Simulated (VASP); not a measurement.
# LuInCo4 (F-43m) in VASP: notebook, part 2 of 3

VASP 6.6.1. Earlier steps stand in the parts before.

## (3) Single point, PBEsol, collinear spin, ferromagnetic start

This run uses another cell than the first one, of 13.62 Å³/atom.

Input file INCAR:

```
SYSTEM = LuInCo4
PREC = Accurate ; ENCUT = 520
EDIFF = 1E-6 ; ISMEAR = -1
SIGMA = 0.05 ; LREAL = .FALSE.
LASPH = .TRUE. ; NELM = 150
ALGO = Fast ; ISIF = 2
LWAVE = .FALSE. ; LCHARG = .FALSE.
ISPIN = 2 ; MAGMOM = 0 0 2 2 2 2
LORBIT = 11 ; LMAXMIX = 4
GGA = PS ; NBANDS = 50
```

Input file KPOINTS:

```
regular mesh
0
G
  7 7 7
  0 0 0
```

Input file POSCAR:

```
LuInCo4
1.0
    0.0000000000      3.4445577072      3.4445577072
    3.4445577072      0.0000000000      3.4445577072
    3.4445577072      3.4445577072      0.0000000000
Lu In Co
1 1 4
Direct
    0.2500000000      0.2500000000      0.2500000000
    0.0000000000      0.0000000000      0.0000000000
    0.6253560359      0.6253560359      0.6253560359
    0.6253560359      0.6253560359      0.1239318923
    0.6253560359      0.1239318923      0.6253560359
    0.1239318923      0.6253560359      0.6253560359
```

Potentials or basis: VASP PAW PBE potentials, release 64 (Lu, In_d, Co).

Started as:

```sh
> cat potpaw_PBE.64/Lu/POTCAR potpaw_PBE.64/In_d/POTCAR potpaw_PBE.64/Co/POTCAR > POTCAR
> mpirun -np 1 vasp_std > vasp.out
```

OUTCAR:

```text
SYSTEM = LuInCo4
   PREC = Accurate
   ENCUT = 520
   EDIFF = 1E-6
   ISMEAR = -1
   LREAL = .FALSE.
   LASPH = .TRUE.
   NELM = 150
   ISIF = 2
   ISPIN = 2
   LORBIT = 11
   GGA = PS

 ion  position               nearest neighbor table
   1  0.250  0.250  0.250-   4 2.86   5 2.86   6 2.86   3 2.86   3 2.86   3 2.86   5 2.86   4 2.86
                             6 2.86   6 2.86   4 2.86   5 2.86   2 2.98   2 2.98   2 2.98   2 2.98
   2  0.000  0.000  0.000-   4 2.86   5 2.86   4 2.86   6 2.86   5 2.86   6 2.86   3 2.86   3 2.86
                             3 2.86   4 2.86   5 2.86   6 2.86   1 2.98   1 2.98   1 2.98   1 2.98
   3  0.625  0.625  0.625-   4 2.43   5 2.43   6 2.43   4 2.44   5 2.44   6 2.44   2 2.86   2 2.86
                             2 2.86   1 2.86   1 2.86   1 2.86
   4  0.625  0.625  0.124-   3 2.43   5 2.43   6 2.43   3 2.44   5 2.44   6 2.44   2 2.86   2 2.86
                             2 2.86   1 2.86   1 2.86   1 2.86
   5  0.625  0.124  0.625-   3 2.43   4 2.43   6 2.43   4 2.44   3 2.44   6 2.44   2 2.86   2 2.86
                             2 2.86   1 2.86   1 2.86   1 2.86
   6  0.124  0.625  0.625-   3 2.43   4 2.43   5 2.43   3 2.44   4 2.44   5 2.44   2 2.86   2 2.86
                             2 2.86   1 2.86   1 2.86   1 2.86

  LATTYP: Found a face centered cubic cell.
 ALAT       =     6.8891154144

  Lattice vectors:

 A1 = (   0.0000000000,   3.4445577072,   3.4445577072)
 A2 = (   3.4445577072,   0.0000000000,   3.4445577072)
 A3 = (   3.4445577072,   3.4445577072,   0.0000000000)

Analysis of symmetry for initial positions (statically):
=====================================================================
 Subroutine PRICEL returns:
 Original cell was already a primitive cell.

 Routine SETGRP: Setting up the symmetry group for a
 face centered cubic supercell.

 Subroutine GETGRP returns: Found 24 space group operations
 (whereof 24 operations were pure point group operations)
 out of a pool of 48 trial point group operations.

The static configuration has the point symmetry T_d .

Analysis of symmetry for dynamics (positions and initial velocities):
=====================================================================
 Subroutine PRICEL returns:
 Original cell was already a primitive cell.

 Routine SETGRP: Setting up the symmetry group for a
 face centered cubic supercell.

 Subroutine GETGRP returns: Found 24 space group operations
 (whereof 24 operations were pure point group operations)
 out of a pool of 48 trial point group operations.

The dynamic configuration has the point symmetry T_d .

Analysis of structural, dynamic, and magnetic symmetry:
=====================================================================
 Subroutine PRICEL returns:
 Original cell was already a primitive cell.

 Routine SETGRP: Setting up the symmetry group for a
 face centered cubic supercell.

 Subroutine GETGRP returns: Found 24 space group operations
 (whereof 24 operations were pure point group operations)
 out of a pool of 48 trial point group operations.

The overall configuration has the point symmetry T_d .

 Subroutine INISYM returns: Found 24 space group operations
[... 99 lines left out ...]
   NELM   =    150;   NELMIN=  2; NELMDL= -5     # of ELM steps
   EDIFF  = 0.1E-05   stopping-criterion for ELM
   LREAL  =      F    real-space projection
[... 7 lines left out ...]
   TEBEG  =    0.0;   TEEND  =   0.0 temperature during run
   PSTRESS=    0.0 pullay stress
   NELECT =      74.0000    total number of electrons
   NUPDOWN=      -1.0000    fix difference up-down
   EMIN   =  10.00;   EMAX   =-10.00  energy-range for DOS
   EFERMI =   0.00;   METHOD = LEGACY
   ISMEAR =    -1;   SIGMA  =   0.05  broadening in eV -4-tet -1-fermi 0-gaus
   EFERMI_NEDOS =   21; number of points for ismear=-14 and -15
   IALGO  =     68    algorithm
   IMIX   =      4    mixing-type and parameters
     AMIX     =   0.40;   BMIX     =  1.00
     AMIX_MAG =   1.60;   BMIX_MAG =  1.00
  volume/ion in A,a.u.               =      13.62        91.93
  Fermi-wavevector in a.u.,A,eV,Ry     =   1.583709  2.992775 34.125220  2.508133
  Thomas-Fermi vector in A             =   2.683438
   LORBIT       =     11    0 simple, 1 ext, 2 COOP (PROOUT), +10 PAW based schemes
   GGA     = PS    functional components
   LHFCALC =     F    Hartree Fock is set to
   AEXX    =    0.0000 exact exchange contribution
   IVDW    =     0    specifies the selected vdW correction
   LEPSILON=     F    determine dielectric tensor
   LRPA    =     F    only Hartree local field effects (RPA)
 spin polarized calculation
 RMM-DIIS sequential band-by-band and
  energy-cutoff  :      520.00
  volume of cell :       81.74
 maximum number of plane-waves:      2229
   NGX = 19   NGY = 19   NGZ = 19

 number of electron      73.9999991 magnetization       4.3625700

 Free energy of the ion-electron system (eV)
  ---------------------------------------------------
  ext. energy  EPLUGINS =         0.00000000
  ---------------------------------------------------
  free energy    TOTEN  =       -40.02857419 eV

  energy without entropy =      -39.95858427  energy(sigma->0) =      -39.99357923

 E-fermi :   8.8075     XC(G=0): -13.0882

 val. band max:        8.8073880143   @ k =   0.4286   0.0000   0.0000
 cond. band min:       8.8234505463   @ k =   0.4286   0.1429   0.0000
 fundamental gap:      0.0160625319
 Fermi energy:         8.8074748978

 spin component 1

 k-point     1 :       0.0000    0.0000    0.0000
  band No.  band energies     occupation
      1     -46.4078      1.00000
      2     -17.1796      1.00000
      3     -17.1796      1.00000
      4     -17.1796      1.00000
      5      -5.5309      1.00000
      6      -5.5309      1.00000
[... 1029 lines left out ...]
     48      16.3132      0.00000
     49      16.9967      0.00000
 Fermi energy:         8.8074748978

 spin component 2

 k-point     1 :       0.0000    0.0000    0.0000
  band No.  band energies     occupation
      1     -46.4587      1.00000
      2     -17.2602      1.00000
      3     -17.2602      1.00000
      4     -17.2602      1.00000
      5      -5.5408      1.00000
      6      -5.5408      1.00000
[... 1029 lines left out ...]
     48      16.4132      0.00000
     49      17.1925      0.00000
 [bands above 49 left out]

------------------------ aborting loop because EDIFF is reached ----------------------------------------

  FORCE on cell =-STRESS in cart. coord.  units (eV):
  Direction    XX          YY          ZZ          XY          YZ          ZX
  --------------------------------------------------------------------------------------
  -------------------------------------------------------------------------------------
  Total       -0.1015578     -0.1015578     -0.1015578      0.0000000      0.0000000     -0.0000000
  in kB       -1.9906433     -1.9906433     -1.9906433      0.0000000      0.0000000     -0.0000000
  external PRESSURE =      -1.9906433 kB  Pullay stress =       0.0000000 kB

 VOLUME and BASIS-vectors are now :
 -----------------------------------------------------------------------------
  energy-cutoff  :      520.00
  volume of cell :       81.74
      direct lattice vectors                 reciprocal lattice vectors
     0.000000000  3.444557707  3.444557707    -0.145156517  0.145156517  0.145156517
     3.444557707  0.000000000  3.444557707     0.145156517 -0.145156517  0.145156517
     3.444557707  3.444557707  0.000000000     0.145156517  0.145156517 -0.145156517

 POSITION                                       TOTAL-FORCE (eV/Angst)
 -----------------------------------------------------------------------------------
      1.72228      1.72228      1.72228        -0.000000      0.000000      0.000000
      0.00000      0.00000      0.00000        -0.000000      0.000000      0.000000
      4.30815      4.30815      4.30815        -0.000323     -0.000323     -0.000323
      2.58097      2.58097      4.30815         0.000323      0.000323     -0.000323
      2.58097      4.30815      2.58097         0.000323     -0.000323      0.000323
      4.30815      2.58097      2.58097        -0.000323      0.000323      0.000323
 -----------------------------------------------------------------------------------
    total drift:                                0.000000      0.000000      0.000001

  FREE ENERGIE OF THE ION-ELECTRON SYSTEM (eV)
  ---------------------------------------------------
  free  energy   TOTEN  =       -40.0285741939 eV

  energy  without entropy=      -39.9585842700  energy(sigma->0) =      -39.99357923

 total charge

# of ion       s       p       d       f       tot
--------------------------------------------------
    1        2.298   6.124   1.079  14.003  23.503
    2        0.849   0.851   9.899   0.000  11.599
    3        0.500   0.486   7.316   0.000   8.302
    4        0.500   0.486   7.316   0.000   8.302
    5        0.500   0.486   7.316   0.000   8.302
    6        0.500   0.486   7.316   0.000   8.302
--------------------------------------------------
tot          5.146   8.919  40.242  14.003  68.310

 magnetization (x)

# of ion       s       p       d       f       tot
--------------------------------------------------
    1       -0.014  -0.020  -0.134   0.003  -0.166
    2        0.019  -0.049  -0.010   0.000  -0.041
    3       -0.002  -0.016   1.192   0.000   1.174
    4       -0.002  -0.016   1.192   0.000   1.174
    5       -0.002  -0.016   1.192   0.000   1.174
    6       -0.002  -0.016   1.192   0.000   1.174
--------------------------------------------------
tot         -0.005  -0.132   4.623   0.003   4.489
```

Wall time 3.4 min (1 thread of Intel Xeon 6975P-C (Granite Rapids), shared host); peak memory 0.35 GiB.

Results:

* Free energy: -40.0286 eV
* Pressure: -0.2 GPa
* Net moment: 4.36 μB per cell
* Site moments: Lu -0.17; In -0.04; Co +1.17 μB
* Valence electrons inside the program's atomic spheres: Lu 23.50; In 11.60; Co 8.30

Levels at points of the mesh, in eV from the Fermi level:
Spin up:
| k point | band 36 | band 37 | band 38 | band 39 | band 40 | band 41 | band 42 | band 43 |
| --- | --- | --- | --- | --- | --- | --- | --- | --- |
| (0.00, 0.00, 0.00) | -0.43 | -0.43 | -0.01 | -0.01 | -0.01 | 0.36 | 1.19 | 1.19 |
Spin down:
| k point | band 30 | band 31 | band 32 | band 33 | band 34 | band 35 | band 36 | band 37 | band 38 | band 39 |
| --- | --- | --- | --- | --- | --- | --- | --- | --- | --- | --- |
| (0.00, 0.00, 0.00) | -0.02 | -0.02 | 0.05 | 0.05 | 0.05 | 0.18 | 0.18 | 0.18 | 0.46 | 1.22 |

Caveat: the PAW data sets were made with another functional, which shifts forces and pressure a little; spin-orbit coupling is left out, which moves the levels of the heavy elements.

(Continued in part 3 of 3.)
